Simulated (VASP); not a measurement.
# BaZnBO3F: NMR shieldings, part 3 of 3

What are the shielding tensors of BaZnBO3F? The cell has space group P-6. The start is a cell from a database of measured crystal structures.

VASP 6.6.1, plane waves and PAW; the level of theory is named at each step.

So far. Step 2 (Ground state): The cell has a gap of 3.63 eV on this mesh and a pressure of -3.7 GPa, which holds the misfit of the given cell and coordinates with this functional, and any error of cutoff, mesh and data sets. Spin-orbit coupling is left out, which can shift or reorder these edges. Forces of up to 0.39 eV/Å remain in these settings, with PBE data sets under LDA.

## (3) Shielding tensors (continued)

Level of this step: chemical shifts by linear response (GIPAW), LDA; plane waves and PAW (Ba_sv_GW, Zn, F, O, B) (VASP).

OUTCAR, selected parts (step 3):

```text
The static configuration has the point symmetry C_3h.

 Found     15 irreducible k-points:

   dimension x,y,z NGX =    40 NGY =   40 NGZ =   36
   dimension x,y,z NGXF=    80 NGYF=   80 NGZF=   72

   ENCUT  =  560.0 eV  41.16 Ry    6.42 a.u.   9.77  9.77  8.26*2*pi/ulx,y,z

   NELECT =      50.0000    total number of electrons

  Total       -2.2062022     -2.2062022     -2.5801842     -0.0000000      0.0000000     -0.0000000
  in kB      -37.1610639    -37.1610639    -43.4603818     -0.0000002      0.0000000     -0.0000000
  external PRESSURE =     -39.2608365 kB  Pullay stress =       0.0000000 kB

  energy-cutoff  :      560.00
  volume of cell :       95.12
      direct lattice vectors                 reciprocal lattice vectors
     5.065790000  0.000000000  0.000000000     0.197402577  0.113970431  0.000000000
    -2.532895000  4.387102830  0.000000000     0.000000000  0.227940862  0.000000000
     0.000000000  0.000000000  4.279990000     0.000000000  0.000000000  0.233645406

 POSITION                                       TOTAL-FORCE (eV/Angst)
 -----------------------------------------------------------------------------------
      0.00000      0.00000      0.00000         0.000000      0.000000      0.000000
     -0.00000      2.92474      2.13999         0.000000      0.000000      0.000000
     -0.00000      2.92474      0.00000         0.000000      0.000000      0.000000
      1.16361      1.37316      2.13999        -0.334983     -0.042897     -0.000000
      3.14028      2.69280      2.13999         0.130341      0.311552     -0.000000
      3.29479      0.32114      2.13999         0.204641     -0.268655      0.000000
      2.53290      1.46237      2.13999         0.000000     -0.000000      0.000000
 -----------------------------------------------------------------------------------
    total drift:                                0.000002      0.000004     -0.000001

 Electric field gradients after diagonalization (V/A^2)
 (convention: |V_zz| > |V_xx| > |V_yy|)
----------------------------------------------------------------------
 ion       V_xx      V_yy      V_zz     asymmetry (V_yy - V_xx)/ V_zz
----------------------------------------------------------------------
   1      76.284    76.284  -152.568       0.000
   2     -36.375   -36.366    72.741       0.000
   3     -24.738   -24.734    49.471       0.000
   4     -42.328   -11.128    53.456       0.584
   5     -42.334   -11.127    53.461       0.584
   6     -42.332   -11.128    53.460       0.584
   7     -15.626   -15.625    31.251       0.000
----------------------------------------------------------------------

  ORBITAL MAGNETIC SUSCEPTIBILITY, excluding core contribution
 -------------------------------------------------------------
  Approximate magnetic susceptibility, pGv (10^-6 cm^3/mole)
     1        -58.942705          0.048520          0.000000
     2         -0.066907        -58.927854          0.000000
     3          0.000000          0.000000        -61.219778
 -------------------------------------------------------------
  Approximate magnetic susceptibility, vGv (10^-6 cm^3/mole)
     1        -57.021984         -0.007948          0.000000
     2         -0.002782        -57.188843          0.000000
     3          0.000000          0.000000        -62.604915

  CSA tensor (J. Mason, Solid State Nucl. Magn. Reson. 2, 285 (1993))
  for chemical shielding  (including the isotropic core contribution)

  BDIR labels direction of applied magnetic field (i.e. B0)
  For BDIR==1, B0 along x-axis, etc.
  Induced field listed along cartesian directions for each BDIR
 ------------------------------------------------------------------------------------------
                 EXCLUDING G=0 CONTRIBUTION              INCLUDING G=0 CONTRIBUTION
 ------------------------------------------------------------------------------------------
  ion  BDIR            X           Y           Z                X           Y           Z
          (   iso_shield        span        skew ) (   iso_shield        span        skew )
 ------------------------------------------------------------------------------------------
    1     1    5037.4428     31.1506      0.0000        5048.3203     31.1435      0.0000
          2     -31.1544   5037.4478      0.0000         -31.1446   5048.3232      0.0000
          3       0.0000      0.0000   5218.6268           0.0000      0.0000   5229.8374
          (    5097.8391    181.1846      0.9999 ) (    5108.8270    181.5171      1.0000 )

    2     1    1614.3014    -15.9269      0.0000        1625.1790    -15.9340      0.0000
          2      15.9246   1614.2995      0.0000          15.9344   1625.1749      0.0000
          3       0.0000      0.0000   1227.3788           0.0000      0.0000   1238.5894
          (    1485.3266    386.9231     -1.0000 ) (    1496.3144    386.5896     -1.0000 )

    3     1     198.0794     -8.7329      0.0000         208.9569     -8.7400      0.0000
          2       8.7339    198.0791      0.0000           8.7437    208.9545      0.0000
          3       0.0000      0.0000    170.6359           0.0000      0.0000    181.8465
          (     188.9315     27.4438     -0.9999 ) (     199.9193     27.1114     -0.9997 )

    4     1      80.3893     27.8412      0.0000          91.2669     27.8341      0.0000
          2      45.1971     24.7788      0.0000          45.2069     35.6542      0.0000
          3       0.0000      0.0000    203.3099           0.0000      0.0000    214.5205
          (     102.8260    196.6255      0.0663 ) (     113.8139    196.9614      0.0678 )

    5     1       7.0534     -2.8580      0.0000          17.9310     -2.8651      0.0000
          2      14.4975     98.1113      0.0000          14.5073    108.9867      0.0000
          3       0.0000      0.0000    203.3103           0.0000      0.0000    214.5209
          (     102.8250    196.6273      0.0663 ) (     113.8129    196.9605      0.0679 )

    6     1      70.3067    -51.0188      0.0000          81.1843    -51.0259      0.0000
          2     -33.6626     34.8601      0.0000         -33.6528     45.7355      0.0000
          3       0.0000      0.0000    203.3071           0.0000      0.0000    214.5177
          (     102.8246    196.6242      0.0662 ) (     113.8125    196.9575      0.0678 )

    7     1      62.4722      3.1873      0.0000          73.3498      3.1802      0.0000
          2      -3.1873     62.4722      0.0000          -3.1776     73.3476      0.0000
          3       0.0000      0.0000     61.8834           0.0000      0.0000     73.0940
          (      62.2759      0.5889     -0.9997 ) (      73.2638      0.2564     -0.9733 )
 ------------------------------------------------------------------------------------------

[... 5 parts as in an earlier step ...]

[... 1 further part left out ...]
```

The atoms bear forces, and field gradients depend strongly on their positions. Spin-orbit coupling is left out, which changes shieldings on and beside heavy atoms by much.

Numbers from this step:

| Quantity | Value |
| --- | --- |
| free energy (TOTEN) | -52.4439 eV |
| Fermi energy | 1.786 eV |
| pressure | -3.926 GPa |
| gap on the k-mesh | 3.627 eV |
| least direct gap on the k-mesh | 4.161 eV |

Valence and core; the G = 0 term is that of a spherical sample. NMR shielding, by row:

| atom | isotropic shielding (ppm) | span (ppm) | skew | isotropic shielding without the G = 0 term (ppm) |
| --- | --- | --- | --- | --- |
| Ba1 | 5109 | 181.5 | 1 | 5098 |
| Zn2 | 1496 | 386.6 | -1 | 1485 |
| F3 | 199.9 | 27.11 | -0.9997 | 188.9 |
| O4 | 113.8 | 197 | 0.0678 | 102.8 |
| O5 | 113.8 | 197 | 0.0679 | 102.8 |
| O6 | 113.8 | 197 | 0.0678 | 102.8 |
| B7 | 73.26 | 0.2564 | -0.9733 | 62.28 |

Ordered as |Vzz| ≥ |Vxx| ≥ |Vyy|, the program's way. Electric field gradients, by row:

```
atom  Vxx (V/Å²)  Vyy (V/Å²)  Vzz (V/Å²)  asymmetry
 Ba1       76.28       76.28      -152.6          0
 Zn2      -36.38      -36.37       72.74          0
  F3      -24.74      -24.73       49.47          0
  O4      -42.33      -11.13       53.46      0.584
  O5      -42.33      -11.13       53.46      0.584
  O6      -42.33      -11.13       53.46      0.584
  B7      -15.63      -15.62       31.25          0
```

## (4) Other data sets, PAW release PBE 64, pseudo set GW light

This step: chemical shifts by linear response (GIPAW), LDA; plane waves and PAW (Ba_sv_GW, Zn_GW, F_GW, O_GW, B_GW) (VASP 6.6.1).

Other PAW data sets are tried: Ba_sv_GW, Zn_GW, F_GW, O_GW and B_GW of the family PBE 64, at ENCUT = 690 eV. Names, family and cutoff change together where the inputs show it, so the difference holds all of them.

Input file INCAR:

```
SYSTEM = BaZnBO3F
PREC = Accurate
ENCUT = 690
EDIFF = 1E-09
NELM = 100
ISMEAR = 0
SIGMA = 0.01
LREAL = .FALSE.
ALGO = Normal
GGA = CA
NBANDS = 32
LWAVE = .FALSE.
LCHARG = .FALSE.
KPAR = 4
LCHIMAG = .TRUE.
LEFG = .TRUE.
DQ = 0.001
ICHIBARE = 1
LNMR_SYM_RED = .TRUE.
```

Input file POSCAR:

```
BaZnBO3F
1.0
    5.0657900000      0.0000000000      0.0000000000
   -2.5328950000      4.3871028302      0.0000000000
    0.0000000000      0.0000000000      4.2799900000
Ba Zn F O B
1 1 1 3 1
Direct
    0.0000000000      0.0000000000      0.0000000000
    0.3333333333      0.6666666667      0.5000000000
    0.3333333333      0.6666666667      0.0000000000
    0.3862000000      0.3130000000      0.5000000000
    0.9268000000      0.6138000000      0.5000000000
    0.6870000000      0.0732000000      0.5000000000
    0.6666666667      0.3333333333      0.5000000000
```

Input file KPOINTS:

```
Automatic mesh
0
Gamma
5 5 5
0 0 0
```

Potentials, in the order of the species: Ba_sv_GW, Zn_GW, F_GW, O_GW and B_GW (PBE family, release 64).

Started as:

```sh
$ mpirun -np 4 vasp_std
```

Log:

```text
[banner, memory and clock lines left out]
running    4 mpi-ranks, on    1 nodes
[...]
[... a notice as in an earlier step ...]

 LDA part: xc-table for (Slater(with rela. corr.)+CA(PZ))
 , standard interpolation
 POSCAR, INCAR and KPOINTS ok, starting setup
[...]
entering main loop
       N       E                     dE             d eps       ncg     rms          rms(c)
DAV:   1     0.841321858728E+03    0.84132E+03   -0.25637E+04  1032   0.332E+03
DAV:   2     0.147982996616E+03   -0.69334E+03   -0.66566E+03  1328   0.796E+02
DAV:   3    -0.416484323607E+02   -0.18963E+03   -0.18150E+03  1616   0.399E+02
DAV:   4    -0.562503873291E+02   -0.14602E+02   -0.14433E+02  1560   0.128E+02
[...]
DAV:  17    -0.510779189043E+02    0.99117E-08   -0.10935E-07  1696   0.576E-03    0.601E-04
DAV:  18    -0.510779189010E+02    0.33087E-08   -0.42497E-08  1720   0.616E-03    0.187E-04
DAV:  19    -0.510779189009E+02    0.70031E-10   -0.42547E-09  1144   0.108E-03
ion   1
     0.0000000     0.0000000     0.0000000     0.1122952    -0.0000000     0.0000000
     0.0000600     0.0000000     0.0000000     0.1122951    -0.0000000     0.0000000
     0.0000826     0.0000000     0.0000000     0.1122951    -0.0000000     0.0000000
     0.0001137     0.0000000     0.0000000     0.1122951    -0.0000000     0.0000000
     0.0001566     0.0000000     0.0000000     0.1122951    -0.0000000     0.0000000

     0.0000000    -0.0000000    -0.0000000   119.5060309     0.0000000     0.0000001
     0.0000600    -0.0000000    -0.0000000   119.4734505     0.0000000     0.0000001
     0.0000826    -0.0000000    -0.0000000   119.4567610     0.0000000     0.0000001
     0.0001137    -0.0000000    -0.0000000   119.4305915     0.0000000     0.0000001
     0.0001566    -0.0000000    -0.0000000   119.3897373     0.0000000     0.0000001

ion   2
     0.0000000    -0.0000000    -0.0000000     2.9426857     0.0000000     0.0000000
     0.0000468    -0.0000000    -0.0000000     2.9426856     0.0000000     0.0000000
     0.0000645    -0.0000000    -0.0000000     2.9426856     0.0000000     0.0000000
     0.0000888    -0.0000000    -0.0000000     2.9426854     0.0000000     0.0000000
     0.0001223    -0.0000000    -0.0000000     2.9426853     0.0000000     0.0000000

     0.0000000    -0.0000000    -0.0000000   -55.1085705     0.0000000     0.0000000
     0.0000468    -0.0000000    -0.0000000   -55.1061912     0.0000000     0.0000000
     0.0000645    -0.0000000    -0.0000000   -55.1047756     0.0000000     0.0000000
     0.0000888    -0.0000000    -0.0000000   -55.1024319     0.0000000     0.0000000
     0.0001223    -0.0000000    -0.0000000   -55.0985704     0.0000000     0.0000000

ion   3
     0.0000000    -0.0000000     0.0000000   -10.7773499     0.0000000     0.0000000
[...]
RMM:  14    -0.169035242487E+03   -0.48921E-08   -0.24374E-08  3300   0.250E-04
RMM:  15    -0.169035242487E+03   -0.85072E-09   -0.46331E-09  2529   0.125E-04
BDIR= 3  IDIR= 2  IQ= -1
DAV:   1    -0.506379020296E+03   -0.50638E+03   -0.47480E-02  3696   0.142E+00
DAV:   2    -0.506379305553E+03   -0.28526E-03   -0.28526E-03  3968   0.499E-01
DAV:   3    -0.506379316742E+03   -0.11190E-04   -0.11190E-04  4392   0.120E-01
DAV:   4    -0.506379317145E+03   -0.40320E-06   -0.40316E-06  4080   0.218E-02
DAV:   5    -0.506379317179E+03   -0.33300E-07   -0.33389E-07  4416   0.613E-03
DAV:   6    -0.506379317180E+03   -0.15805E-08   -0.15400E-08  3824   0.137E-03
DAV:   7    -0.506379317180E+03   -0.95952E-10   -0.84338E-10  2360   0.383E-04
       N       E                     dE             d eps       ncg     rms
RMM:   1    -0.944579985305E+02   -0.94458E+02   -0.46045E+02  2589   0.889E+02
RMM:   2    -0.162498994701E+03   -0.68041E+02   -0.25896E+02  5025   0.802E+01
RMM:   3    -0.168059561881E+03   -0.55606E+01   -0.32050E+01  5683   0.204E+01
RMM:   4    -0.168889115009E+03   -0.82955E+00   -0.30479E+00  5701   0.621E+00
[...]
RMM:  13    -0.169027140557E+03   -0.33735E-07   -0.14856E-07  4385   0.633E-04
RMM:  14    -0.169027140562E+03   -0.54789E-08   -0.26768E-08  3357   0.257E-04
RMM:  15    -0.169027140563E+03   -0.88519E-09   -0.47061E-09  2595   0.125E-04
BDIR= 3  IDIR= 2  IQ=  0
DAV:   1    -0.506378113915E+03   -0.50638E+03   -0.16807E-09  2400   0.606E-04
DAV:   2    -0.506378113915E+03   -0.57412E-11   -0.25126E-10  2152   0.318E-04
       N       E                     dE             d eps       ncg     rms
RMM:   1    -0.944586509276E+02   -0.94459E+02   -0.46031E+02  2589   0.889E+02
RMM:   2    -0.162506205860E+03   -0.68048E+02   -0.25900E+02  5025   0.802E+01
RMM:   3    -0.168070242673E+03   -0.55640E+01   -0.32085E+01  5680   0.204E+01
RMM:   4    -0.168899712032E+03   -0.82947E+00   -0.30432E+00  5700   0.622E+00
[...]
RMM:  13    -0.169037543878E+03   -0.35833E-07   -0.14965E-07  4378   0.645E-04
RMM:  14    -0.169037543884E+03   -0.56433E-08   -0.28605E-08  3406   0.264E-04
RMM:  15    -0.169037543885E+03   -0.89699E-09   -0.44923E-09  2594   0.126E-04
BDIR= 3  IDIR= 2  IQ=  1
DAV:   1    -0.506376614020E+03   -0.50638E+03   -0.47484E-02  3696   0.142E+00
DAV:   2    -0.506376900016E+03   -0.28600E-03   -0.28600E-03  3984   0.499E-01
DAV:   3    -0.506376910865E+03   -0.10849E-04   -0.10849E-04  4400   0.118E-01
DAV:   4    -0.506376911261E+03   -0.39598E-06   -0.39596E-06  4072   0.216E-02
DAV:   5    -0.506376911293E+03   -0.32278E-07   -0.32290E-07  4464   0.601E-03
DAV:   6    -0.506376911295E+03   -0.15221E-08   -0.16076E-08  3776   0.132E-03
DAV:   7    -0.506376911295E+03   -0.15768E-09   -0.68619E-10  2312   0.366E-04
       N       E                     dE             d eps       ncg     rms
RMM:   1    -0.944661978154E+02   -0.94466E+02   -0.46031E+02  2589   0.889E+02
RMM:   2    -0.162517946312E+03   -0.68052E+02   -0.25902E+02  5026   0.802E+01
RMM:   3    -0.168079648551E+03   -0.55617E+01   -0.32066E+01  5678   0.204E+01
RMM:   4    -0.168909387404E+03   -0.82974E+00   -0.30474E+00  5703   0.622E+00
[...]
RMM:   8    -0.169046842923E+03   -0.37067E-03   -0.16218E-03  5713   0.935E-02
RMM:   9    -0.169046895604E+03   -0.52681E-04   -0.25632E-04  5809   0.344E-02
RMM:  10    -0.169046903492E+03   -0.78883E-05   -0.38106E-05  5553   0.118E-02
```

It took 71 min on 4 MPI ranks of AMD EPYC 7R43, shared host.

The run was cut off at its time limit.

More ranks or a longer limit would be the way on.

## (5) Results

```json
{
 "Ba, isotropic shielding": "5108.8 ppm",
 "Zn, isotropic shielding": "1496.3 ppm",
 "F, isotropic shielding": "199.9 ppm",
 "O, isotropic shielding": "113.8 ppm",
 "B, isotropic shielding": "73.3 ppm"
}
```

At LDA the isotropic shieldings are Ba 5108.8 ppm; Zn 1496.3 ppm; F 199.9 ppm; O 113.8 ppm; B 73.3 ppm. The widest tensor is that of Zn2, with a span (largest less smallest principal value) of 387 ppm. The largest field gradient is Vzz = -153 V/Å² at Ba1. Shifts were not obtained, since a shift is the shielding of a reference compound, computed alike, less these values. The G = 0 term is the part set by the sample's shape, taken here for a sphere. Spin-orbit effects on the shifts of and near heavy atoms are left out. No finer mesh was run, so convergence in it isn't shown. VASP's guide advises NLSPLINE for shieldings, which this input doesn't set; the effect wasn't tested. The run «other data sets» ended without a result (time limit). The cell has space group P-6. The given cell is kept, although it stands at -3.9 GPa at LDA and ENCUT = 560 eV, which holds the mismatch of the given cell with this functional, any error of the entry itself and any basis-set error. The atoms weren't relaxed and carry forces of up to 0.34 eV/Å at LDA in the first shielding run, so the numbers belong to the given coordinates, and a relaxation would change them.

[Lines on the potential files, build, host, timing and source positions are cut from VASP's logs without a mark.]

[Logs are printed without paths, hosts, clocks, repeated set-up lines and the standing remarks that a program may print on its own settings, such as how far it seeks lower states.]

[Hosts, paths, dates, database ids (printed as entryN), source tags and the programs' standing remarks are cut or masked in the printed files.]
